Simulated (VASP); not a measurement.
# Cu3Pd (P4/mmm) in VASP: single point with PBEsol

Aim: the single point of Cu3Pd with PBEsol.

Everything below comes from runs of VASP 6.6.1. Logs are shortened: lines on timing, memory, paths and dates and some standing lists are left out, and cuts for length are marked.

**1. The cell of the first run**

Symmetry: P4/mmm, No. 123, tetragonal system. The conventional cell has a = 3.688 Å, b = 3.688 Å, c = 3.650 Å, α = 90.00°, β = 90.00°, γ = 90.00°. Cu (site symmetry mmm) has 8 Cu at 2.59 to 2.61 Å and 4 Pd at 2.59 Å within 3.4 Å. Within 3.4 Å of Cu (site symmetry 4/mmm) lie 8 Cu at 2.59 Å and 4 Pd at 2.61 Å. Within 3.4 Å of Pd (site symmetry 4/mmm) lie 12 Cu at 2.59 to 2.61 Å.

**2. Single point, PBEsol (strained)**

INCAR reads:

```
SYSTEM = Cu3Pd
PREC = Accurate
ENCUT = 520
EDIFF = 1E-6
ISMEAR = 0
SIGMA = 0.1
LREAL = .False.
LASPH = .True.
NELM = 100
ALGO = Normal
ISIF = 2
LWAVE = .False.
LCHARG = .True.
GGA = PS
LELF = .True.
LVHAR = .True.
NBANDS = 30
```

KPOINTS reads:

```
regular mesh
0
Gamma
  12 12 12
  0 0 0
```

POSCAR reads:

```
Cu3Pd
1.0
    3.6883120500      0.0000000000      0.0000000000
    0.0000000000      3.6883120500      0.0000000000
    0.0000000000      0.0000000000      3.6504013500
Cu Pd
3 1
Direct
    0.0000000000      0.5000000000      0.5000000000
    0.5000000000      0.0000000000      0.5000000000
    0.5000000000      0.5000000000      0.0000000000
    0.0000000000      0.0000000000      0.0000000000
```

Potentials or basis: VASP PAW PBE potentials, release 64 (Cu, Pd).

The run is started by

```sh
$ cat potpaw_PBE.64/Cu/POTCAR potpaw_PBE.64/Pd/POTCAR > POTCAR
$ mpirun -np 1 vasp_std > vasp.out
```

OUTCAR:

```text
SYSTEM = Cu3Pd
   PREC = Accurate
   ENCUT = 520
   EDIFF = 1E-6
   ISMEAR = 0
   LREAL = .False.
   LASPH = .True.
   NELM = 100
   ISIF = 2
   GGA = PS

 ion  position               nearest neighbor table
   1  0.000  0.500  0.500-   3 2.59   4 2.59   3 2.59   4 2.59   4 2.59   4 2.59   3 2.59   3 2.59
                             2 2.61   2 2.61   2 2.61   2 2.61
   2  0.500  0.000  0.500-   3 2.59   4 2.59   3 2.59   4 2.59   3 2.59   3 2.59   4 2.59   4 2.59
                             1 2.61   1 2.61   1 2.61   1 2.61
   3  0.500  0.500  0.000-   1 2.59   2 2.59   1 2.59   2 2.59   2 2.59   2 2.59   1 2.59   1 2.59
                             4 2.61   4 2.61   4 2.61   4 2.61
   4  0.000  0.000  0.000-   1 2.59   2 2.59   1 2.59   2 2.59   1 2.59   1 2.59   2 2.59   2 2.59
                             3 2.61   3 2.61   3 2.61   3 2.61

  LATTYP: Found a simple tetragonal cell.
 ALAT       =     3.6883120500
 C/A-ratio  =     0.9897213957

  Lattice vectors:

 A1 = (   3.6883120500,   0.0000000000,   0.0000000000)
 A2 = (   0.0000000000,   3.6883120500,   0.0000000000)
 A3 = (   0.0000000000,   0.0000000000,   3.6504013500)

Analysis of symmetry for initial positions (statically):
=====================================================================
 Subroutine PRICEL returns:
 Original cell was already a primitive cell.

 Routine SETGRP: Setting up the symmetry group for a
 simple tetragonal supercell.

 Subroutine GETGRP returns: Found 16 space group operations
 (whereof 16 operations were pure point group operations)
 out of a pool of 16 trial point group operations.

The static configuration has the point symmetry D_4h.

Analysis of symmetry for dynamics (positions and initial velocities):
=====================================================================
 Subroutine PRICEL returns:
 Original cell was already a primitive cell.

 Routine SETGRP: Setting up the symmetry group for a
 simple tetragonal supercell.

 Subroutine GETGRP returns: Found 16 space group operations
 (whereof 16 operations were pure point group operations)
 out of a pool of 16 trial point group operations.

The dynamic configuration has the point symmetry D_4h.

 Subroutine INISYM returns: Found 16 space group operations
 (whereof 16 operations are pure point group operations),
 and found     1 'primitive' translations

----------------------------------------------------------------------------------------

                                     Primitive cell

  volume of cell :      49.6588

  direct lattice vectors                    reciprocal lattice vectors
     3.688312050  0.000000000  0.000000000     0.271126734  0.000000000  0.000000000
     0.000000000  3.688312050  0.000000000     0.000000000  0.271126734  0.000000000
     0.000000000  0.000000000  3.650401350     0.000000000  0.000000000  0.273942480

  length of vectors
     3.688312050  3.688312050  3.650401350     0.271126734  0.271126734  0.273942480

  position of ions in fractional coordinates (direct lattice)
     0.000000000  0.500000000  0.500000000
     0.500000000  0.000000000  0.500000000
     0.500000000  0.500000000  0.000000000
     0.000000000  0.000000000  0.000000000

  ion indices of the primitive-cell ions
   primitive index   ion index
                 1           1
                 2           2
                 3           3
                 4           4

----------------------------------------------------------------------------------------

 KPOINTS: regular mesh

Automatic generation of k-mesh.
 Grid dimensions read from file:
 generate k-points for:   12   12   12

 Generating k-lattice:

  Cartesian coordinates                     Fractional coordinates (reciprocal lattice)
     0.022593894  0.000000000  0.000000000     0.083333333  0.000000000  0.000000000
     0.000000000  0.022593894  0.000000000     0.000000000  0.083333333  0.000000000
     0.000000000  0.000000000  0.022828540     0.000000000  0.000000000  0.083333333

  Length of vectors
     0.022593894  0.022593894  0.022828540

  Shift w.r.t. Gamma in fractional coordinates (k-lattice)
     0.000000000  0.000000000  0.000000000

 Subroutine IBZKPT returns following result:
 ===========================================

 Found    196 irreducible k-points:

 Following reciprocal coordinates:
            Coordinates               Weight
  0.000000  0.000000  0.000000      1.000000
  0.083333  0.000000  0.000000      4.000000
  0.166667  0.000000  0.000000      4.000000
  0.250000  0.000000  0.000000      4.000000
  0.333333  0.000000  0.000000      4.000000
  0.416667  0.000000  0.000000      4.000000
[... 16 lines left out ...]
  0.333333  0.333333  0.000000      4.000000
  0.416667  0.333333  0.000000      8.000000
 [... further k-points ...]
   k-points           NKPTS =    196   k-points in BZ     NKDIM =    196   number of bands    NBANDS=     30
   number of dos      NEDOS =    301   number of ions     NIONS =      4
   total plane-waves  NPLWV =  21952
   dimension x,y,z NGX =    28 NGY =   28 NGZ =   28
   dimension x,y,z NGXF=    56 NGYF=   56 NGZF=   56
   ions per type =               3   1
   NGX,Y,Z   is equivalent  to a cutoff of  12.62, 12.62, 12.75 a.u.
   NGXF,Y,Z  is equivalent  to a cutoff of  25.24, 25.24, 25.50 a.u.
 SYSTEM =  Cu3Pd
   PREC   = accura    normal or accurate (medium, high low for compatibility)
   ISTART =      0    job   : 0-new  1-cont  2-samecut
   ICHARG =      2    charge: 1-file 2-atom 10-const
   ISPIN  =      1    spin polarized calculation?
   LNONCOLLINEAR =      F non collinear calculations
   LSORBIT =      F    spin-orbit coupling
   LASPH  =      T    aspherical Exc in radial PAW
   ENCUT  =  520.0 eV  38.22 Ry    6.18 a.u.   6.86  6.86  6.79*2*pi/ulx,y,z
   NELM   =    100;   NELMIN=  2; NELMDL= -5     # of ELM steps
   EDIFF  = 0.1E-05   stopping-criterion for ELM
   LREAL  =      F    real-space projection
   EDIFFG = 0.1E-04   stopping-criterion for IOM
   NSW    =      0    number of steps for IOM
   IBRION =     -1    ionic relax: 0-MD 1-quasi-New 2-CG
   NFREE  =      0    steps in history (QN), initial steepest desc. (CG)
   ISIF   =      2    stress and relaxation
   ISYM   =      2    0-nonsym 1-usesym 2-fastsym
   POTIM  = 0.5000    time-step for ionic-motion
   TEBEG  =    0.0;   TEEND  =   0.0 temperature during run
   PSTRESS=    0.0 pullay stress
   NELECT =      43.0000    total number of electrons
   NUPDOWN=      -1.0000    fix difference up-down
   EMIN   =  10.00;   EMAX   =-10.00  energy-range for DOS
   EFERMI =   0.00;   METHOD = LEGACY
   ISMEAR =     0;   SIGMA  =   0.10  broadening in eV -4-tet -1-fermi 0-gaus
   EFERMI_NEDOS =   21; number of points for ismear=-14 and -15
   IALGO  =     38    algorithm
   IMIX   =      4    mixing-type and parameters
     AMIX     =   0.40;   BMIX     =  1.00
     AMIX_MAG =   1.60;   BMIX_MAG =  1.00
  volume/ion in A,a.u.               =      12.41        83.78
  Fermi-wavevector in a.u.,A,eV,Ry     =   1.560387  2.948704 33.127571  2.434808
  Thomas-Fermi vector in A             =   2.663606
   LORBIT       =      0    0 simple, 1 ext, 2 COOP (PROOUT), +10 PAW based schemes
   GGA     = PS    functional components
   LHFCALC =     F    Hartree Fock is set to
   AEXX    =    0.0000 exact exchange contribution
   IVDW    =     0    specifies the selected vdW correction
   LEPSILON=     F    determine dielectric tensor
   LRPA    =     F    only Hartree local field effects (RPA)
 non-spin polarized calculation
 Gauss-broadening in eV      SIGMA  =   0.10
  energy-cutoff  :      520.00
  volume of cell :       49.66
 maximum number of plane-waves:      1357
 NGX is ok and might be reduce to    28
   NGX = 13   NGY = 13   NGZ = 13

 number of electron      43.0000087 magnetization

 Free energy of the ion-electron system (eV)
  ---------------------------------------------------
  ext. energy  EPLUGINS =         0.00000000
  ---------------------------------------------------
  free energy    TOTEN  =       -19.27931183 eV

  energy without entropy =      -19.27278628  energy(sigma->0) =      -19.27604905

 E-fermi :   8.0285     XC(G=0): -13.0947

 val. band max:        8.0207174349   @ k =   0.3333   0.0000   0.4167
 cond. band min:       8.0291962570   @ k =   0.5000   0.5000   0.2500
 fundamental gap:      0.0084788222
 Fermi energy:         8.0285002446

 k-point     1 :       0.0000    0.0000    0.0000
  band No.  band energies     occupation
      1      -0.6689      2.00000
      2       2.8454      2.00000
      3       2.8508      2.00000
      4       3.5930      2.00000
      5       3.5984      2.00000
      6       3.5984      2.00000
[... 22 lines left out ...]
     29      20.1788      0.00000
     30      20.2885      0.00000

 k-point     2 :       0.0833    0.0000    0.0000
  band No.  band energies     occupation
      1      -0.5842      2.00000
      2       2.8811      2.00000
      3       2.8905      2.00000
      4       3.6219      2.00000
      5       3.6229      2.00000
      6       3.6285      2.00000
[... 22 lines left out ...]
     29      20.0765      0.00000
     30      20.2133      0.00000

 k-point     3 :       0.1667    0.0000    0.0000
  band No.  band energies     occupation
      1      -0.3331      2.00000
      2       2.9667      2.00000
      3       3.0059      2.00000
      4       3.6944      2.00000
      5       3.7085      2.00000
      6       3.7185      2.00000
[... 22 lines left out ...]
     29      19.5679      0.00000
     30      19.7511      0.00000

 k-point     4 :       0.2500    0.0000    0.0000
  band No.  band energies     occupation
      1       0.0758      2.00000
      2       3.0327      2.00000
      3       3.1787      2.00000
      4       3.8067      2.00000
      5       3.8521      2.00000
      6       3.8675      2.00000
[... 22 lines left out ...]
     29      19.0904      0.00000
     30      20.0346      0.00000

 k-point     5 :       0.3333    0.0000    0.0000
  band No.  band energies     occupation
      1       0.6244      2.00000
      2       2.9461      2.00000
      3       3.3739      2.00000
      4       3.9473      2.00000
      5       4.0493      2.00000
      6       4.0721      2.00000
[... 22 lines left out ...]
     29      18.6993      0.00000
     30      19.4292      0.00000
[... 526 lines left out ...]
     29      21.1993      0.00000
     30      21.2395      0.00000

 k-point    22 :       0.5000    0.2500    0.0000
  band No.  band energies     occupation
      1       2.3879      2.00000
      2       2.6084      2.00000
      3       3.9752      2.00000
      4       4.1547      2.00000
      5       4.3016      2.00000
      6       4.4765      2.00000
[... 22 lines left out ...]
     29      21.4046      0.00000
     30      21.6809      0.00000

 k-point    23 :       0.3333    0.3333    0.0000
  band No.  band energies     occupation
      1       1.7358      2.00000
      2       3.4892      2.00000
      3       3.7730      2.00000
      4       4.1727      2.00000
      5       4.1937      2.00000
      6       4.3639      2.00000
[... 22 lines left out ...]
     29      19.4831      0.00000
     30      20.8788      0.00000

 k-point    24 :       0.4167    0.3333    0.0000
  band No.  band energies     occupation
      1       2.2531      2.00000
      2       3.3211      2.00000
      3       3.9278      2.00000
      4       4.2039      2.00000
      5       4.3109      2.00000
      6       4.4836      2.00000
[... 22 lines left out ...]
     29      20.1122      0.00000
     30      20.9319      0.00000

 [... further k-points ...]
[... 5 lines left out ...]
  --------------------------------------------------------------------------------------
  -------------------------------------------------------------------------------------
  Total       -0.8605045     -0.8605045     -0.6895785      0.0000000     -0.0000000      0.0000000
  in kB      -27.7630901    -27.7630901    -22.2483770      0.0000000     -0.0000000      0.0000000
  external PRESSURE =     -25.9248524 kB  Pullay stress =       0.0000000 kB

 VOLUME and BASIS-vectors are now :
 -----------------------------------------------------------------------------
  energy-cutoff  :      520.00
  volume of cell :       49.66
      direct lattice vectors                 reciprocal lattice vectors
     3.688312050  0.000000000  0.000000000     0.271126734  0.000000000  0.000000000
     0.000000000  3.688312050  0.000000000     0.000000000  0.271126734  0.000000000
     0.000000000  0.000000000  3.650401350     0.000000000  0.000000000  0.273942480

 POSITION                                       TOTAL-FORCE (eV/Angst)
 -----------------------------------------------------------------------------------
      0.00000      1.84416      1.82520         0.000000      0.000000      0.000000
      1.84416      0.00000      1.82520         0.000000      0.000000      0.000000
      1.84416      1.84416      0.00000         0.000000      0.000000      0.000000
      0.00000      0.00000      0.00000         0.000000      0.000000      0.000000
 -----------------------------------------------------------------------------------
    total drift:                                0.000000      0.000000      0.000000

  FREE ENERGIE OF THE ION-ELECTRON SYSTEM (eV)
  ---------------------------------------------------
  free  energy   TOTEN  =       -19.2793118286 eV

  energy  without entropy=      -19.2727862793  energy(sigma->0) =      -19.27604905
```

It took 4 min on 1 thread of Intel Xeon Platinum 8259CL at 2.50GHz (Skylake/Cascade Lake), shared host; peak memory 0.35 GiB.

Results:

* Free energy: -19.2793 eV
* Pressure: -2.6 GPa
* Band gap on the k mesh: zero (an odd number of electrons rules out a gap without spin polarisation)

Stress tensor (GPa, compression positive):
```
-2.78  0.00  0.00
 0.00 -2.78  0.00
 0.00  0.00 -2.22
```

Levels at points of the mesh, in eV from the Fermi level:
```csv
k point,band 18,band 19,band 20,band 21,band 22,band 23,band 24,band 25,band 26,band 27
"(0.00, 0.00, 0.00)",-0.81,-0.42,-0.37,-0.37,2.01,2.01,2.23,8.28,8.36,8.59
"(0.50, 0.00, 0.00)",-1.59,-1.50,-1.17,-1.16,-0.39,6.94,7.14,7.14,7.33,8.14
"(0.50, 0.50, 0.00)",-1.85,-1.60,-1.60,0.02,0.02,1.09,1.24,9.47,10.84,10.84
"(0.00, 0.00, 0.50)",-1.60,-1.47,-1.20,-1.19,-0.44,7.02,7.02,7.25,7.25,8.08
"(0.50, 0.00, 0.50)",-1.84,-1.58,-1.57,0.07,0.07,1.16,1.29,9.34,10.66,10.66
"(0.50, 0.50, 0.50)",-0.87,-0.83,-0.75,-0.71,-0.17,-0.17,-0.15,4.96,5.00,5.00
```

Caveat: the cell differs from its parent crystal (strained); the PAW data sets were made with another functional, which shifts forces and pressure a little.
